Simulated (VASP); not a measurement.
# ThTl3 in VASP: a series of runs

The runs below take ThTl3 through single point, molecular dynamics, with PBEsol.

Program: VASP 6.6.1. These are calculated values, not measurements. Logs are shortened: lines on timing, memory, paths and dates and some standing lists are left out, and cuts for length are marked.

**1. The cell of the first run**

The typed cell holds 4 atoms: a = 4.748 Å, b = 4.748 Å, c = 4.748 Å, α = 90.00°, β = 90.00°, γ = 90.00°.

**2. Single point, PBEsol**

INCAR reads:

```
SYSTEM = ThTl3
  ALGO = Normal
  EDIFF = 1E-6
  ENCUT = 520
  GGA = PS
  ISIF = 2
  ISMEAR = -1
  LASPH = .True.
  LCHARG = .False.
  LREAL = .False.
  LWAVE = .False.
  NBANDS = 34
  NELM = 100
  PREC = Accurate
  SIGMA = 0.08
```

KPOINTS reads:

```
k-points
0
Gamma
  4 4 4
  0 0 0
```

POSCAR reads:

```
ThTl3
1.0
    4.7480000000      0.0000000000      0.0000000000
    0.0000000000      4.7480000000      0.0000000000
    0.0000000000      0.0000000000      4.7480000000
Th Tl
1 3
Direct
    0.0006004634      0.0027091407     -0.0052270430
    0.0019252317      0.4903694187      0.5009612468
    0.5052988627      0.0067371525      0.5033291912
    0.4920941449      0.4998178180      0.0016438500
```

Potentials or basis: VASP PAW PBE potentials, release 64 (Th, Tl_d).

Launch:

```sh
> cat potpaw_PBE.64/Th/POTCAR potpaw_PBE.64/Tl_d/POTCAR > POTCAR
> mpirun -np 1 vasp_std > vasp.out
```

OUTCAR:

```text
SYSTEM = ThTl3
   EDIFF = 1E-6
   ENCUT = 520
   GGA = PS
   ISIF = 2
   ISMEAR = -1
   LASPH = .True.
   LREAL = .False.
   NELM = 100
   PREC = Accurate

 ion  position               nearest neighbor table
   1  0.001  0.003  0.995-   2 3.30   3 3.31   4 3.32   2 3.34   4 3.34   3 3.34   3 3.37   4 3.38
                             2 3.38   4 3.40   3 3.40   2 3.42
   2  0.002  0.490  0.501-   3 3.29   1 3.30   3 3.31   4 3.32   4 3.33   1 3.34   1 3.38   4 3.39
                             4 3.39   3 3.40   1 3.42   3 3.42
   3  0.505  0.007  0.503-   2 3.29   1 3.31   2 3.31   4 3.33   4 3.34   1 3.34   1 3.37   4 3.38
                             4 3.39   2 3.40   1 3.40   2 3.42
   4  0.492  0.500  0.002-   1 3.32   2 3.32   2 3.33   3 3.33   1 3.34   3 3.34   3 3.38   1 3.38
                             3 3.39   2 3.39   2 3.39   1 3.40

  LATTYP: Found a simple cubic cell.
 ALAT       =     4.7480000000

  Lattice vectors:

 A1 = (   4.7480000000,   0.0000000000,   0.0000000000)
 A2 = (   0.0000000000,   4.7480000000,   0.0000000000)
 A3 = (   0.0000000000,   0.0000000000,   4.7480000000)

Analysis of symmetry for initial positions (statically):
=====================================================================
 Subroutine PRICEL returns:
 Original cell was already a primitive cell.

 Routine SETGRP: Setting up the symmetry group for a
 simple cubic supercell.

 Subroutine GETGRP returns: Found  1 space group operations
 (whereof  1 operations were pure point group operations)
 out of a pool of 48 trial point group operations.

The static configuration has the point symmetry C_1 .

Analysis of symmetry for dynamics (positions and initial velocities):
=====================================================================
 Subroutine PRICEL returns:
 Original cell was already a primitive cell.

 Routine SETGRP: Setting up the symmetry group for a
 simple cubic supercell.

 Subroutine GETGRP returns: Found  1 space group operations
 (whereof  1 operations were pure point group operations)
 out of a pool of 48 trial point group operations.

The dynamic configuration has the point symmetry C_1 .

 Subroutine INISYM returns: Found  1 space group operations
 (whereof  1 operations are pure point group operations),
 and found     1 'primitive' translations

[... 92 lines left out ...]
   ISPIN  =      1    spin polarized calculation?
   LNONCOLLINEAR =      F non collinear calculations
   LSORBIT =      F    spin-orbit coupling
   LASPH  =      T    aspherical Exc in radial PAW
   ENCUT  =  520.0 eV  38.22 Ry    6.18 a.u.   8.83  8.83  8.83*2*pi/ulx,y,z
   NELM   =    100;   NELMIN=  2; NELMDL= -5     # of ELM steps
   EDIFF  = 0.1E-05   stopping-criterion for ELM
   LREAL  =      F    real-space projection
   EDIFFG = 0.1E-04   stopping-criterion for IOM
   NSW    =      0    number of steps for IOM
   IBRION =     -1    ionic relax: 0-MD 1-quasi-New 2-CG
   NFREE  =      0    steps in history (QN), initial steepest desc. (CG)
   ISIF   =      2    stress and relaxation
   ISYM   =      2    0-nonsym 1-usesym 2-fastsym
   POTIM  = 0.5000    time-step for ionic-motion
   TEBEG  =    0.0;   TEEND  =   0.0 temperature during run
   PSTRESS=    0.0 pullay stress
   NELECT =      51.0000    total number of electrons
   NUPDOWN=      -1.0000    fix difference up-down
   EMIN   =  10.00;   EMAX   =-10.00  energy-range for DOS
   EFERMI =   0.00;   METHOD = LEGACY
   ISMEAR =    -1;   SIGMA  =   0.08  broadening in eV -4-tet -1-fermi 0-gaus
   EFERMI_NEDOS =   21; number of points for ismear=-14 and -15
   IALGO  =     38    algorithm
   IMIX   =      4    mixing-type and parameters
     AMIX     =   0.40;   BMIX     =  1.00
     AMIX_MAG =   1.60;   BMIX_MAG =  1.00
  volume/ion in A,a.u.               =      26.76       180.58
  Fermi-wavevector in a.u.,A,eV,Ry     =   1.278657  2.416312 22.245044  1.634965
  Thomas-Fermi vector in A             =   2.411188
   LORBIT       =      0    0 simple, 1 ext, 2 COOP (PROOUT), +10 PAW based schemes
   GGA     = PS    functional components
   LHFCALC =     F    Hartree Fock is set to
   AEXX    =    0.0000 exact exchange contribution
   IVDW    =     0    specifies the selected vdW correction
   LEPSILON=     F    determine dielectric tensor
   LRPA    =     F    only Hartree local field effects (RPA)
 non-spin polarized calculation
  energy-cutoff  :      520.00
  volume of cell :      107.04
 maximum number of plane-waves:      2897
   NGX = 17   NGY = 17   NGZ = 17

 number of electron      51.0000000 magnetization

 Free energy of the ion-electron system (eV)
  ---------------------------------------------------
  ext. energy  EPLUGINS =         0.00000000
  ---------------------------------------------------
  free energy    TOTEN  =       -16.93913847 eV

  energy without entropy =      -16.85713583  energy(sigma->0) =      -16.89813715

 E-fermi :   7.8150     XC(G=0): -11.0535

 val. band max:        7.7243121217   @ k =   0.0000   0.2500   0.5000
 cond. band min:       7.8258853172   @ k =   0.2500   0.2500   0.0000
 fundamental gap:      0.1015731954
 Fermi energy:         7.8150025122

 k-point     1 :       0.0000    0.0000    0.0000
  band No.  band energies     occupation
      1     -32.2705      2.00000
      2     -10.1511      2.00000
      3     -10.1494      2.00000
      4     -10.1484      2.00000
      5      -4.0587      2.00000
      6      -4.0565      2.00000
[... 877 lines left out ...]
     33      10.0682      0.00000
     34      10.8153      0.00000

 [... further k-points ...]

------------------------ aborting loop because EDIFF is reached ----------------------------------------

  FORCE on cell =-STRESS in cart. coord.  units (eV):
  Direction    XX          YY          ZZ          XY          YZ          ZX
  --------------------------------------------------------------------------------------
  -------------------------------------------------------------------------------------
  Total        0.1297738      0.1315010      0.1427644      0.0298797     -0.0325467      0.0215503
  in kB        1.9425193      1.9683736      2.1369698      0.4472551     -0.4871757      0.3225751
  external PRESSURE =       2.0159542 kB  Pullay stress =       0.0000000 kB

 VOLUME and BASIS-vectors are now :
 -----------------------------------------------------------------------------
  energy-cutoff  :      520.00
  volume of cell :      107.04
      direct lattice vectors                 reciprocal lattice vectors
     4.748000000  0.000000000  0.000000000     0.210614996  0.000000000  0.000000000
     0.000000000  4.748000000  0.000000000     0.000000000  0.210614996  0.000000000
     0.000000000  0.000000000  4.748000000     0.000000000  0.000000000  0.210614996

 POSITION                                       TOTAL-FORCE (eV/Angst)
 -----------------------------------------------------------------------------------
      0.00285      0.01286      4.72318        -0.059395     -0.238039      0.214755
      0.00914      2.32827      2.37856        -0.033852      0.267948     -0.094501
      2.39916      0.03199      2.38981        -0.072825     -0.126906     -0.136358
      2.33646      2.37313      0.00780         0.166072      0.096997      0.016104
 -----------------------------------------------------------------------------------
    total drift:                               -0.000256     -0.000046     -0.000446

  FREE ENERGIE OF THE ION-ELECTRON SYSTEM (eV)
  ---------------------------------------------------
  free  energy   TOTEN  =       -16.9391384665 eV

  energy  without entropy=      -16.8571358286  energy(sigma->0) =      -16.89813715
```

OSZICAR:

```text
N       E                     dE             d eps       ncg     rms          rms(c)
DAV:   1     0.382480671733E+03    0.38248E+03   -0.25271E+04  2448   0.145E+03
DAV:   2     0.110323509515E+02   -0.37145E+03   -0.36242E+03  2696   0.333E+02
DAV:   3    -0.168751927270E+02   -0.27908E+02   -0.27206E+02  3022   0.793E+01
DAV:   4    -0.181352119626E+02   -0.12600E+01   -0.12551E+01  4104   0.137E+01
[... 11 lines left out ...]
DAV:  16    -0.169392102158E+02    0.12973E-03   -0.17268E-04  3224   0.558E-02    0.678E-01
DAV:  17    -0.169391409904E+02    0.69225E-04   -0.26622E-04  3612   0.559E-02    0.132E-01
DAV:  18    -0.169391401881E+02    0.80226E-06   -0.10934E-05  2958   0.125E-02    0.708E-02
DAV:  19    -0.169391390792E+02    0.11089E-05   -0.23838E-06  3284   0.502E-03    0.379E-02
DAV:  20    -0.169391384665E+02    0.61262E-06   -0.83957E-07  2206   0.385E-03
   1 F= -.16939138E+02 E0= -.16898137E+02  d E =-.820026E-01
```

stdout:

```text
POSCAR found type information on POSCAR ThTl
 POSCAR found :  2 types and       4 ions
 scaLAPACK will be used
 -----------------------------------------------------------------------------
|                                                                             |
|                                                                             |
|     You enforced a specific xc type in the INCAR file but a different       |
|     I HOPE YOU KNOW WHAT YOU ARE DOING!                                     |
|                                                                             |
 -----------------------------------------------------------------------------

 LDA part: xc-table for (Slater+PW92), standard interpolation
 POSCAR, INCAR and KPOINTS ok, starting setup
 FFT: planning ... GRIDC
 FFT: planning ... GRID_SOFT
 FFT: planning ... GRID
 WAVECAR not read
 entering main loop
```

Wall time 2 min (1 thread of Intel Xeon Platinum 8488C (Sapphire Rapids), shared host); peak memory 0.29 GiB.

Results:

| Item | Value |
| --- | --- |
| Free energy | -16.9391 eV |
| Pressure | 0.2 GPa |
| Largest force | 0.326 eV/Å |

Forces in eV/Å, atoms in the order of the input:
```
Th  -0.059 -0.238  0.215
Tl  -0.034  0.268 -0.095
Tl  -0.073 -0.127 -0.136
Tl   0.166  0.097  0.016
```

Caveat: the PAW data sets were made with another functional, which shifts forces and pressure a little; spin-orbit coupling is left out, which moves the levels of the heavy elements.

**3. Molecular dynamics, PBEsol**

INCAR reads:

```
SYSTEM = ThTl3
  PREC = Accurate
  ENCUT = 520
  EDIFF = 1E-5
  ISMEAR = -1
  SIGMA = 0.08
  LREAL = .False.
  LASPH = .True.
  NELM = 100
  ALGO = Fast
  ISIF = 2
  LWAVE = .False.
  LCHARG = .False.
  GGA = PS
  NBANDS = 34
  IBRION = 0
  NSW = 15
  POTIM = 3.0
  TEBEG = 800.0
  TEEND = 800.0
  ISYM = 0
  NELMIN = 4
  RANDOM_SEED = 597051 0 0
  MDALGO = 1
  ANDERSEN_PROB = 0.0
```

KPOINTS reads:

```
regular mesh
0
Gamma
  4 4 4
  0 0 0
```

POSCAR reads:

```
ThTl3
1.0
    4.7480000000      0.0000000000      0.0000000000
    0.0000000000      4.7480000000      0.0000000000
    0.0000000000      0.0000000000      4.7480000000
Th Tl
1 3
Direct
    0.0000000000      0.0000000000      0.0000000000
    0.0000000000      0.5000000000      0.5000000000
    0.5000000000      0.0000000000      0.5000000000
    0.5000000000      0.5000000000      0.0000000000
```

Potentials or basis: VASP PAW PBE potentials, release 64 (Th, Tl_d).

Launch:

```sh
> cat potpaw_PBE.64/Th/POTCAR potpaw_PBE.64/Tl_d/POTCAR > POTCAR
> mpirun -np 1 vasp_std > vasp.out
```

It took 7.4 min on 1 thread of Intel Xeon Platinum 8488C (Sapphire Rapids), shared host; peak memory 0.42 GiB.

The path:
| step | potential energy change (eV) | largest force (eV/Å) | pressure (GPa) | volume (Å³) | temperature (K) |
| --- | --- | --- | --- | --- | --- |
| 1 | 0.0000 | 0.0001 | 0.08 | 107.04 | 800 |
| 2 | 0.0005 | 0.0521 | 0.09 | 107.04 | 799 |
| 3 | 0.0018 | 0.0871 | 0.09 | 107.04 | 795 |
| 4 | 0.0040 | 0.1262 | 0.11 | 107.04 | 789 |
| 5 | 0.0072 | 0.1698 | 0.12 | 107.04 | 781 |
| 6 | 0.0112 | 0.2141 | 0.15 | 107.04 | 771 |
| 7 | 0.0160 | 0.2572 | 0.18 | 107.04 | 758 |
| 8 | 0.0217 | 0.3002 | 0.20 | 107.04 | 744 |
| 9 | 0.0282 | 0.3437 | 0.25 | 107.04 | 727 |
| 10 | 0.0354 | 0.3875 | 0.27 | 107.04 | 709 |
| 11 | 0.0433 | 0.4304 | 0.30 | 107.04 | 688 |
| 12 | 0.0519 | 0.4734 | 0.36 | 107.04 | 666 |
| 13 | 0.0611 | 0.5161 | 0.41 | 107.04 | 642 |
| 14 | 0.0709 | 0.5584 | 0.44 | 107.04 | 617 |
| 15 | 0.0811 | 0.6001 | 0.48 | 107.04 | 591 |

Caveat: the PAW data sets were made with another functional, which shifts forces and pressure a little; spin-orbit coupling is left out, which moves the levels of the heavy elements.

**4. Single point, PBEsol**

INCAR reads:

```
SYSTEM = ThTl3
PREC     = Accurate       ! precision mode
ENCUT    = 520            ! plane-wave cutoff, eV
EDIFF    = 1E-7           ! SCF threshold, eV
ISMEAR   = -1             ! smearing method
SIGMA    = 0.08           ! smearing width, eV
LREAL    = .FALSE.        ! projectors in reciprocal space
LASPH    = .TRUE.         ! aspherical terms in the spheres
NELM     = 100            ! most SCF steps
ALGO     = Normal         ! electronic algorithm
ISIF     = 2              ! what is computed and relaxed
LWAVE    = .FALSE.        ! write WAVECAR
LCHARG   = .FALSE.        ! write CHGCAR
GGA      = PS             ! functional
NBANDS   = 34             ! bands
```

KPOINTS reads:

```
regular mesh
0
G
  4 4 4
  0 0 0
```

POSCAR reads:

```
ThTl3
1.0
    4.7480000000      0.0000000000      0.0000000000
    0.0000000000      4.7480000000      0.0000000000
    0.0000000000      0.0000000000      4.7480000000
Th Tl
1 3
Direct
    0.0006004634      0.0027091407     -0.0052268324
    0.0019252317      0.4903694187      0.5009612468
    0.5052988627      0.0067371525      0.5033291912
    0.4920941449      0.4998178180      0.0016438500
```

Potentials or basis: VASP PAW PBE potentials, release 64 (Th, Tl_d).

Launch:

```sh
> cat potpaw_PBE.64/Th/POTCAR potpaw_PBE.64/Tl_d/POTCAR > POTCAR
> mpirun -np 1 vasp_std > vasp.out
```

OUTCAR:

```text
SYSTEM = ThTl3
   PREC = Accurate
   ENCUT = 520
   EDIFF = 1E-7
   ISMEAR = -1
   LREAL = .FALSE.
   LASPH = .TRUE.
   NELM = 100
   ISIF = 2
   GGA = PS

 ion  position               nearest neighbor table
   1  0.001  0.003  0.995-   2 3.30   3 3.31   4 3.32   2 3.34   4 3.34   3 3.34   3 3.37   4 3.38
                             2 3.38   4 3.40   3 3.40   2 3.42
   2  0.002  0.490  0.501-   3 3.29   1 3.30   3 3.31   4 3.32   4 3.33   1 3.34   1 3.38   4 3.39
                             4 3.39   3 3.40   1 3.42   3 3.42
   3  0.505  0.007  0.503-   2 3.29   1 3.31   2 3.31   4 3.33   4 3.34   1 3.34   1 3.37   4 3.38
                             4 3.39   2 3.40   1 3.40   2 3.42
   4  0.492  0.500  0.002-   1 3.32   2 3.32   2 3.33   3 3.33   1 3.34   3 3.34   3 3.38   1 3.38
                             3 3.39   2 3.39   2 3.39   1 3.40

  LATTYP: Found a simple cubic cell.
 ALAT       =     4.7480000000

  Lattice vectors:

 A1 = (   4.7480000000,   0.0000000000,   0.0000000000)
 A2 = (   0.0000000000,   4.7480000000,   0.0000000000)
 A3 = (   0.0000000000,   0.0000000000,   4.7480000000)

[... 176 lines left out ...]

 E-fermi :   7.8150     XC(G=0): -11.0535

 val. band max:        7.7243364626   @ k =   0.0000   0.2500   0.5000
 cond. band min:       7.8259207181   @ k =   0.2500   0.2500   0.0000
 fundamental gap:      0.1015842555
 Fermi energy:         7.8150338983

 k-point     1 :       0.0000    0.0000    0.0000
  band No.  band energies     occupation
      1     -32.2702      2.00000
      2     -10.1509      2.00000
      3     -10.1493      2.00000
      4     -10.1482      2.00000
      5      -4.0587      2.00000
      6      -4.0565      2.00000
[... 877 lines left out ...]
     33      10.0685      0.00000
     34      10.8151      0.00000

 [... further k-points ...]

------------------------ aborting loop because EDIFF is reached ----------------------------------------

  FORCE on cell =-STRESS in cart. coord.  units (eV):
  Direction    XX          YY          ZZ          XY          YZ          ZX
  --------------------------------------------------------------------------------------
  -------------------------------------------------------------------------------------
  Total        0.1241908      0.1258224      0.1371620      0.0298672     -0.0325404      0.0215575
  in kB        1.8589505      1.8833733      2.0531102      0.4470672     -0.4870807      0.3226840
  external PRESSURE =       1.9318113 kB  Pullay stress =       0.0000000 kB

 VOLUME and BASIS-vectors are now :
 -----------------------------------------------------------------------------
  energy-cutoff  :      520.00
  volume of cell :      107.04
      direct lattice vectors                 reciprocal lattice vectors
     4.748000000  0.000000000  0.000000000     0.210614996  0.000000000  0.000000000
     0.000000000  4.748000000  0.000000000     0.000000000  0.210614996  0.000000000
     0.000000000  0.000000000  4.748000000     0.000000000  0.000000000  0.210614996

 POSITION                                       TOTAL-FORCE (eV/Angst)
 -----------------------------------------------------------------------------------
      0.00285      0.01286      4.72318        -0.059395     -0.238042      0.214749
      0.00914      2.32827      2.37856        -0.033852      0.267957     -0.094500
      2.39916      0.03199      2.38981        -0.072835     -0.126907     -0.136362
      2.33646      2.37313      0.00780         0.166082      0.096991      0.016113
 -----------------------------------------------------------------------------------
    total drift:                               -0.000247     -0.000025     -0.000458

  FREE ENERGIE OF THE ION-ELECTRON SYSTEM (eV)
  ---------------------------------------------------
  free  energy   TOTEN  =       -16.9391386252 eV

  energy  without entropy=      -16.8571381554  energy(sigma->0) =      -16.89813839
```

OSZICAR:

```text
N       E                     dE             d eps       ncg     rms          rms(c)
DAV:   1     0.382480678535E+03    0.38248E+03   -0.25271E+04  2448   0.145E+03
DAV:   2     0.110323393932E+02   -0.37145E+03   -0.36242E+03  2696   0.333E+02
DAV:   3    -0.168751940977E+02   -0.27908E+02   -0.27206E+02  3022   0.793E+01
DAV:   4    -0.181352121851E+02   -0.12600E+01   -0.12551E+01  4104   0.137E+01
[... 12 lines left out ...]
DAV:  17    -0.169391412077E+02    0.69000E-04   -0.26522E-04  3612   0.558E-02    0.132E-01
DAV:  18    -0.169391404090E+02    0.79872E-06   -0.10985E-05  3342   0.125E-02    0.706E-02
DAV:  19    -0.169391393068E+02    0.11021E-05   -0.22228E-06  3576   0.464E-03    0.385E-02
DAV:  20    -0.169391387071E+02    0.59976E-06   -0.11141E-06  3554   0.384E-03    0.847E-03
DAV:  21    -0.169391386252E+02    0.81929E-07   -0.18518E-07  2756   0.175E-03
   1 F= -.16939139E+02 E0= -.16898138E+02  d E =-.820005E-01
```

stdout:

```text
POSCAR found type information on POSCAR ThTl
 POSCAR found :  2 types and       4 ions
 scaLAPACK will be used
 -----------------------------------------------------------------------------
|                                                                             |
|                                                                             |
|     You enforced a specific xc type in the INCAR file but a different       |
|     I HOPE YOU KNOW WHAT YOU ARE DOING!                                     |
|                                                                             |
 -----------------------------------------------------------------------------

 LDA part: xc-table for (Slater+PW92), standard interpolation
 POSCAR, INCAR and KPOINTS ok, starting setup
 FFT: planning ... GRIDC
 FFT: planning ... GRID_SOFT
 FFT: planning ... GRID
 WAVECAR not read
 entering main loop
```

Wall time 2.1 min (1 thread of Intel Xeon Platinum 8488C (Sapphire Rapids), shared host); peak memory 0.29 GiB.

What came out:

- Free energy: -16.9391 eV
- Pressure: 0.2 GPa
- Largest force: 0.326 eV/Å

Forces in eV/Å, atoms in the order of the input:
```
Th  -0.059 -0.238  0.215
Tl  -0.034  0.268 -0.095
Tl  -0.073 -0.127 -0.136
Tl   0.166  0.097  0.016
```

Caveat: the PAW data sets were made with another functional, which shifts forces and pressure a little; spin-orbit coupling is left out, which moves the levels of the heavy elements.
